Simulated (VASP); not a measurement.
## CaSe (rock salt): computed properties

Computed with PBE GGA, VASP's PBE PAW potentials (set 64) (plane waves; VASP 6.6.1).

- space group = Fm-3m (225)
- cell = a = 5.964 Å, b = 5.964 Å, c = 5.964 Å, α = 90.00°, β = 90.00°, γ = 90.00°
- volume per atom = 26.52 Å^3/atom
- band gap (over mesh and band path) = 2.08 eV
- smallest direct gap (over mesh and band path) = 2.99 eV
- band-edge character = indirect, Γ to X
- density = 3.73 g/cm³
- optical Γ-point spectrum = 170 (×3) cm⁻¹ (without LO–TO splitting, which lifts the longitudinal mode above the two transverse ones)

```yaml
crystal:
  lattice:
    - [0.00000, 2.98206, 2.98206]
    - [2.98206, 0.00000, 2.98206]
    - [2.98206, 2.98206, 0.00000]
  atoms:
    - { symbol: Ca, position: [0.00000, 0.00000, 0.00000] }
    - { symbol: Se, position: [0.50000, 0.50000, 0.50000] }
```

Measured: gap 3.85 eV (computed value off by -1.77 eV), as given by Abedi et al., (2022), arXiv:2211.14644; a 5.916 Å (computed value off by +0.8 %), as given by M J Lucero et al., Journal of Physics Condensed Matter (2012), arXiv:1111.4515. The calculation is for a static lattice, while the measured a holds thermal and zero-point effects, which are part of the difference.

The compound is CaSe in the rock salt structure. It was relaxed first. Symmetry was kept, so distortions that lower it aren't found.
